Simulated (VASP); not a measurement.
# MgAu (Pm-3m) in VASP: single point with LDA

Aim: the single point of MgAu with LDA.

Everything below comes from runs of VASP 6.6.1. Logs are shortened: lines on timing, memory, paths and dates and some standing lists are left out, and cuts for length are marked.

### Step 1. The cell of the first run

It takes space group Pm-3m (No. 221, cubic). Conventional cell: a = 3.356 Å, b = 3.356 Å, c = 3.356 Å, α = 90.00°, β = 90.00°, γ = 90.00°. Around Mg (site symmetry m-3m) lie 8 Au at 2.91 Å. Au (site symmetry m-3m) has 8 Mg at 2.91 Å as nearest neighbours.

### Step 2. Single point, LDA (functional LDA, strained and moved within the space group)

INCAR reads:

```
PREC = Accurate
ENCUT = 520
EDIFF = 1E-6
ISMEAR = 0
SIGMA = 0.1
LREAL = F
LASPH = T
NELM = 100
ALGO = Normal
ISIF = 2
LWAVE = F
LCHARG = F
NBANDS = 14
```

KPOINTS reads:

```
regular mesh
0
Gamma
  14 14 14
```

POSCAR reads:

```
MgAu
1.0
    3.3562159700      0.0000000000      0.0000000000
    0.0000000000      3.3562159700      0.0000000000
    0.0000000000      0.0000000000      3.3562159700
Mg Au
1 1
Direct
    0.5000000000      0.5000000000      0.5000000000
    0.0000000000      0.0000000000      0.0000000000
```

Potentials or basis: VASP PAW LDA potentials, release 64 (Mg, Au).

Started as:

```sh
$ cat potpaw_LDA.64/Mg/POTCAR potpaw_LDA.64/Au/POTCAR > POTCAR
$ mpirun -np 1 vasp_std > vasp.out
```

OUTCAR:

```text
PREC = Accurate
   ENCUT = 520
   EDIFF = 1E-6
   ISMEAR = 0
   LREAL = F
   LASPH = T
   NELM = 100
   ISIF = 2

 ion  position               nearest neighbor table
   1  0.500  0.500  0.500-   2 2.91   2 2.91   2 2.91   2 2.91   2 2.91   2 2.91   2 2.91   2 2.91

   2  0.000  0.000  0.000-   1 2.91   1 2.91   1 2.91   1 2.91   1 2.91   1 2.91   1 2.91   1 2.91

  LATTYP: Found a simple cubic cell.
 ALAT       =     3.3562159700

  Lattice vectors:

 A1 = (   3.3562159700,   0.0000000000,   0.0000000000)
 A2 = (   0.0000000000,   3.3562159700,   0.0000000000)
 A3 = (   0.0000000000,   0.0000000000,   3.3562159700)

Analysis of symmetry for initial positions (statically):
=====================================================================
 Subroutine PRICEL returns:
 Original cell was already a primitive cell.

 Routine SETGRP: Setting up the symmetry group for a
 simple cubic supercell.

 Subroutine GETGRP returns: Found 48 space group operations
 (whereof 48 operations were pure point group operations)
 out of a pool of 48 trial point group operations.

The static configuration has the point symmetry O_h .

Analysis of symmetry for dynamics (positions and initial velocities):
=====================================================================
 Subroutine PRICEL returns:
 Original cell was already a primitive cell.

 Routine SETGRP: Setting up the symmetry group for a
 simple cubic supercell.

 Subroutine GETGRP returns: Found 48 space group operations
 (whereof 48 operations were pure point group operations)
 out of a pool of 48 trial point group operations.

The dynamic configuration has the point symmetry O_h .

 Subroutine INISYM returns: Found 48 space group operations
 (whereof 48 operations are pure point group operations),
 and found     1 'primitive' translations

----------------------------------------------------------------------------------------

                                     Primitive cell

  volume of cell :      37.8050

  direct lattice vectors                    reciprocal lattice vectors
     3.356215970  0.000000000  0.000000000     0.297954604  0.000000000  0.000000000
     0.000000000  3.356215970  0.000000000     0.000000000  0.297954604  0.000000000
     0.000000000  0.000000000  3.356215970     0.000000000  0.000000000  0.297954604

  length of vectors
     3.356215970  3.356215970  3.356215970     0.297954604  0.297954604  0.297954604

  position of ions in fractional coordinates (direct lattice)
     0.500000000  0.500000000  0.500000000
     0.000000000  0.000000000  0.000000000

  ion indices of the primitive-cell ions
   primitive index   ion index
                 1           1
                 2           2

----------------------------------------------------------------------------------------

 KPOINTS: regular mesh

Automatic generation of k-mesh.
 Grid dimensions read from file:
 generate k-points for:   14   14   14

 Generating k-lattice:

  Cartesian coordinates                     Fractional coordinates (reciprocal lattice)
     0.021282472  0.000000000  0.000000000     0.071428571  0.000000000  0.000000000
     0.000000000  0.021282472  0.000000000     0.000000000  0.071428571  0.000000000
     0.000000000  0.000000000  0.021282472     0.000000000  0.000000000  0.071428571

  Length of vectors
     0.021282472  0.021282472  0.021282472

  Shift w.r.t. Gamma in fractional coordinates (k-lattice)
     0.000000000  0.000000000  0.000000000

 Subroutine IBZKPT returns following result:
 ===========================================

 Found    120 irreducible k-points:

 Following reciprocal coordinates:
            Coordinates               Weight
  0.000000  0.000000  0.000000      1.000000
  0.071429  0.000000  0.000000      6.000000
  0.142857  0.000000  0.000000      6.000000
  0.214286  0.000000  0.000000      6.000000
  0.285714  0.000000  0.000000      6.000000
  0.357143  0.000000  0.000000      6.000000
[... 16 lines left out ...]
  0.285714  0.214286  0.000000     24.000000
  0.357143  0.214286  0.000000     24.000000
 [... further k-points ...]
   k-points           NKPTS =    120   k-points in BZ     NKDIM =    120   number of bands    NBANDS=     14
   number of dos      NEDOS =    301   number of ions     NIONS =      2
   total plane-waves  NPLWV =  21952
   dimension x,y,z NGX =    28 NGY =   28 NGZ =   28
   dimension x,y,z NGXF=    56 NGYF=   56 NGZF=   56
   ions per type =               1   1
   NGX,Y,Z   is equivalent  to a cutoff of  13.87, 13.87, 13.87 a.u.
   NGXF,Y,Z  is equivalent  to a cutoff of  27.74, 27.74, 27.74 a.u.
 SYSTEM =  unknown system
   PREC   = accura    normal or accurate (medium, high low for compatibility)
   ISTART =      0    job   : 0-new  1-cont  2-samecut
   ICHARG =      2    charge: 1-file 2-atom 10-const
   ISPIN  =      1    spin polarized calculation?
   LNONCOLLINEAR =      F non collinear calculations
   LSORBIT =      F    spin-orbit coupling
   LASPH  =      T    aspherical Exc in radial PAW
   ENCUT  =  520.0 eV  38.22 Ry    6.18 a.u.   6.24  6.24  6.24*2*pi/ulx,y,z
   NELM   =    100;   NELMIN=  2; NELMDL= -5     # of ELM steps
   EDIFF  = 0.1E-05   stopping-criterion for ELM
   LREAL  =      F    real-space projection
   EDIFFG = 0.1E-04   stopping-criterion for IOM
   NSW    =      0    number of steps for IOM
   IBRION =     -1    ionic relax: 0-MD 1-quasi-New 2-CG
   NFREE  =      0    steps in history (QN), initial steepest desc. (CG)
   ISIF   =      2    stress and relaxation
   ISYM   =      2    0-nonsym 1-usesym 2-fastsym
   POTIM  = 0.5000    time-step for ionic-motion
   TEBEG  =    0.0;   TEEND  =   0.0 temperature during run
   PSTRESS=    0.0 pullay stress
   NELECT =      13.0000    total number of electrons
   NUPDOWN=      -1.0000    fix difference up-down
   EMIN   =  10.00;   EMAX   =-10.00  energy-range for DOS
   EFERMI =   0.00;   METHOD = LEGACY
   ISMEAR =     0;   SIGMA  =   0.10  broadening in eV -4-tet -1-fermi 0-gaus
   EFERMI_NEDOS =   21; number of points for ismear=-14 and -15
   IALGO  =     38    algorithm
   IMIX   =      4    mixing-type and parameters
     AMIX     =   0.40;   BMIX     =  1.00
     AMIX_MAG =   1.60;   BMIX_MAG =  1.00
  volume/ion in A,a.u.               =      18.90       127.56
  Fermi-wavevector in a.u.,A,eV,Ry     =   1.146937  2.167396 17.897966  1.315463
  Thomas-Fermi vector in A             =   2.283619
   LORBIT       =      0    0 simple, 1 ext, 2 COOP (PROOUT), +10 PAW based schemes
   GGA     = CA    functional components
   LHFCALC =     F    Hartree Fock is set to
   AEXX    =    0.0000 exact exchange contribution
   IVDW    =     0    specifies the selected vdW correction
   LEPSILON=     F    determine dielectric tensor
   LRPA    =     F    only Hartree local field effects (RPA)
 non-spin polarized calculation
 Gauss-broadening in eV      SIGMA  =   0.10
  energy-cutoff  :      520.00
  volume of cell :       37.81
 maximum number of plane-waves:      1064
 NGX is ok and might be reduce to    28
   NGX = 13   NGY = 13   NGZ = 13

 number of electron      13.0000003 magnetization

 Free energy of the ion-electron system (eV)
  ---------------------------------------------------
  ext. energy  EPLUGINS =         0.00000000
  ---------------------------------------------------
  free energy    TOTEN  =        -7.46525886 eV

  energy without entropy =       -7.46200945  energy(sigma->0) =       -7.46363415

 E-fermi :   5.7394     XC(G=0): -10.8442

 val. band max:        5.7094986119   @ k =   0.5000   0.5000   0.2143
 cond. band min:       5.7402357255   @ k =   0.3571   0.2857   0.0000
 fundamental gap:      0.0307371136
 Fermi energy:         5.7393531727

 k-point     1 :       0.0000    0.0000    0.0000
  band No.  band energies     occupation
      1      -2.7781      2.00000
      2       0.3982      2.00000
      3       0.3982      2.00000
      4       1.8924      2.00000
      5       1.8924      2.00000
      6       1.8924      2.00000
      7      10.8625      0.00000
      8      10.8625      0.00000
      9      10.8625      0.00000
     10      14.3475      0.00000
     11      14.3475      0.00000
     12      14.7067      0.00000
     13      22.7888      0.00000
     14      22.7888      0.00000

 k-point     2 :       0.0714    0.0000    0.0000
  band No.  band energies     occupation
      1      -2.7016      2.00000
      2       0.4096      2.00000
      3       0.4323      2.00000
      4       1.8591      2.00000
      5       1.8591      2.00000
      6       1.8961      2.00000
      7      10.1424      0.00000
      8      10.9664      0.00000
      9      10.9664      0.00000
     10      14.2938      0.00000
     11      14.5493      0.00000
     12      15.3625      0.00000
     13      22.3167      0.00000
     14      22.3168      0.00000

 k-point     3 :       0.1429    0.0000    0.0000
  band No.  band energies     occupation
      1      -2.4768      2.00000
      2       0.4418      2.00000
      3       0.5318      2.00000
      4       1.7681      2.00000
      5       1.7681      2.00000
      6       1.9066      2.00000
      7       8.7774      0.00000
      8      11.2676      0.00000
      9      11.2676      0.00000
     10      14.1428      0.00000
     11      14.6965      0.00000
     12      16.9897      0.00000
     13      21.2345      0.00000
     14      21.2345      0.00000

 k-point     4 :       0.2143    0.0000    0.0000
  band No.  band energies     occupation
      1      -2.1190      2.00000
      2       0.4891      2.00000
      3       0.6906      2.00000
      4       1.6421      2.00000
      5       1.6421      2.00000
      6       1.9217      2.00000
      7       7.3374      0.00000
      8      11.7370      0.00000
      9      11.7370      0.00000
     10      13.9240      0.00000
     11      14.9069      0.00000
     12      18.8681      0.00000
     13      20.0322      0.00000
     14      20.0322      0.00000

 k-point     5 :       0.2857    0.0000    0.0000
  band No.  band energies     occupation
      1      -1.6616      2.00000
      2       0.5425      2.00000
      3       0.9035      2.00000
      4       1.5090      2.00000
      5       1.5090      2.00000
      6       1.9386      2.00000
      7       5.9637      0.00151
      8      12.3332      0.00000
      9      12.3332      0.00000
     10      13.6810      0.00000
     11      15.2044      0.00000
[... 276 lines left out ...]
 k-point    22 :       0.2143    0.2143    0.0000
  band No.  band energies     occupation
      1      -1.4773      2.00000
      2       0.6371      2.00000
      3       0.9127      2.00000
      4       1.3766      2.00000
      5       1.6582      2.00000
      6       1.6949      2.00000
      7       7.9529      0.00000
      8       8.1984      0.00000
      9      12.6365      0.00000
     10      13.9898      0.00000
     11      16.9358      0.00000
     12      18.3288      0.00000
     13      19.5383      0.00000
     14      19.7713      0.00000

 k-point    23 :       0.2857    0.2143    0.0000
  band No.  band energies     occupation
      1      -1.0450      2.00000
      2       0.6547      2.00000
      3       1.0452      2.00000
      4       1.3800      2.00000
      5       1.5436      2.00000
      6       1.6985      2.00000
      7       6.6556      0.00000
      8       8.6127      0.00000
      9      13.2548      0.00000
     10      13.5518      0.00000
     11      16.2559      0.00000
     12      18.7066      0.00000
     13      18.8748      0.00000
     14      20.2680      0.00000

 k-point    24 :       0.3571    0.2143    0.0000
  band No.  band energies     occupation
      1      -0.5932      2.00000
      2       0.6110      2.00000
      3       1.0215      2.00000
      4       1.4321      2.00000
      5       1.7150      2.00000
      6       1.7276      2.00000
      7       5.3560      2.00000
      8       9.2106      0.00000
      9      12.8572      0.00000
     10      13.9622      0.00000
     11      15.8869      0.00000
     12      17.8975      0.00000
     13      18.5919      0.00000
     14      20.1957      0.00000

 [... further k-points ...]
[... 5 lines left out ...]
  --------------------------------------------------------------------------------------
  -------------------------------------------------------------------------------------
  Total       -2.3157921     -2.3157921     -2.3157921     -0.0000000     -0.0000000     -0.0000000
  in kB      -98.1432548    -98.1432548    -98.1432548     -0.0000000     -0.0000000     -0.0000000
  external PRESSURE =     -98.1432548 kB  Pullay stress =       0.0000000 kB

 VOLUME and BASIS-vectors are now :
 -----------------------------------------------------------------------------
  energy-cutoff  :      520.00
  volume of cell :       37.81
      direct lattice vectors                 reciprocal lattice vectors
     3.356215970  0.000000000  0.000000000     0.297954604  0.000000000  0.000000000
     0.000000000  3.356215970  0.000000000     0.000000000  0.297954604  0.000000000
     0.000000000  0.000000000  3.356215970     0.000000000  0.000000000  0.297954604

 POSITION                                       TOTAL-FORCE (eV/Angst)
 -----------------------------------------------------------------------------------
      1.67811      1.67811      1.67811         0.000000      0.000000      0.000000
      0.00000      0.00000      0.00000         0.000000      0.000000      0.000000
 -----------------------------------------------------------------------------------
    total drift:                               -0.000000     -0.000000     -0.000000

  FREE ENERGIE OF THE ION-ELECTRON SYSTEM (eV)
  ---------------------------------------------------
  free  energy   TOTEN  =        -7.4652588602 eV

  energy  without entropy=       -7.4620094467  energy(sigma->0) =       -7.46363415
```

Run time: 48 s. Hardware: 1 thread of AMD EPYC 7R43 (Zen 3), shared host; peak memory 0.16 GiB.

Results:

* Free energy: -7.4653 eV
* Pressure: -9.8 GPa
* Band gap on the k mesh: none (metal or under the smearing width)

Levels at points of the mesh, in eV from the Fermi level:
```csv
k point,band 3,band 4,band 5,band 6,band 7,band 8,band 9,band 10
"(0.00, 0.00, 0.00)",-5.34,-3.85,-3.85,-3.85,5.12,5.12,5.12,8.61
"(0.50, 0.00, 0.00)",-4.45,-4.45,-3.97,-3.77,-2.54,7.52,8.19,8.19
"(0.50, 0.50, 0.00)",-4.35,-4.35,-3.21,-1.11,-1.11,-0.74,3.41,10.72
"(0.50, 0.50, 0.50)",-5.46,-3.18,-3.18,2.05,2.05,2.05,2.06,4.22
```

Spin-orbit coupling is left out, which matters for the levels of Au.
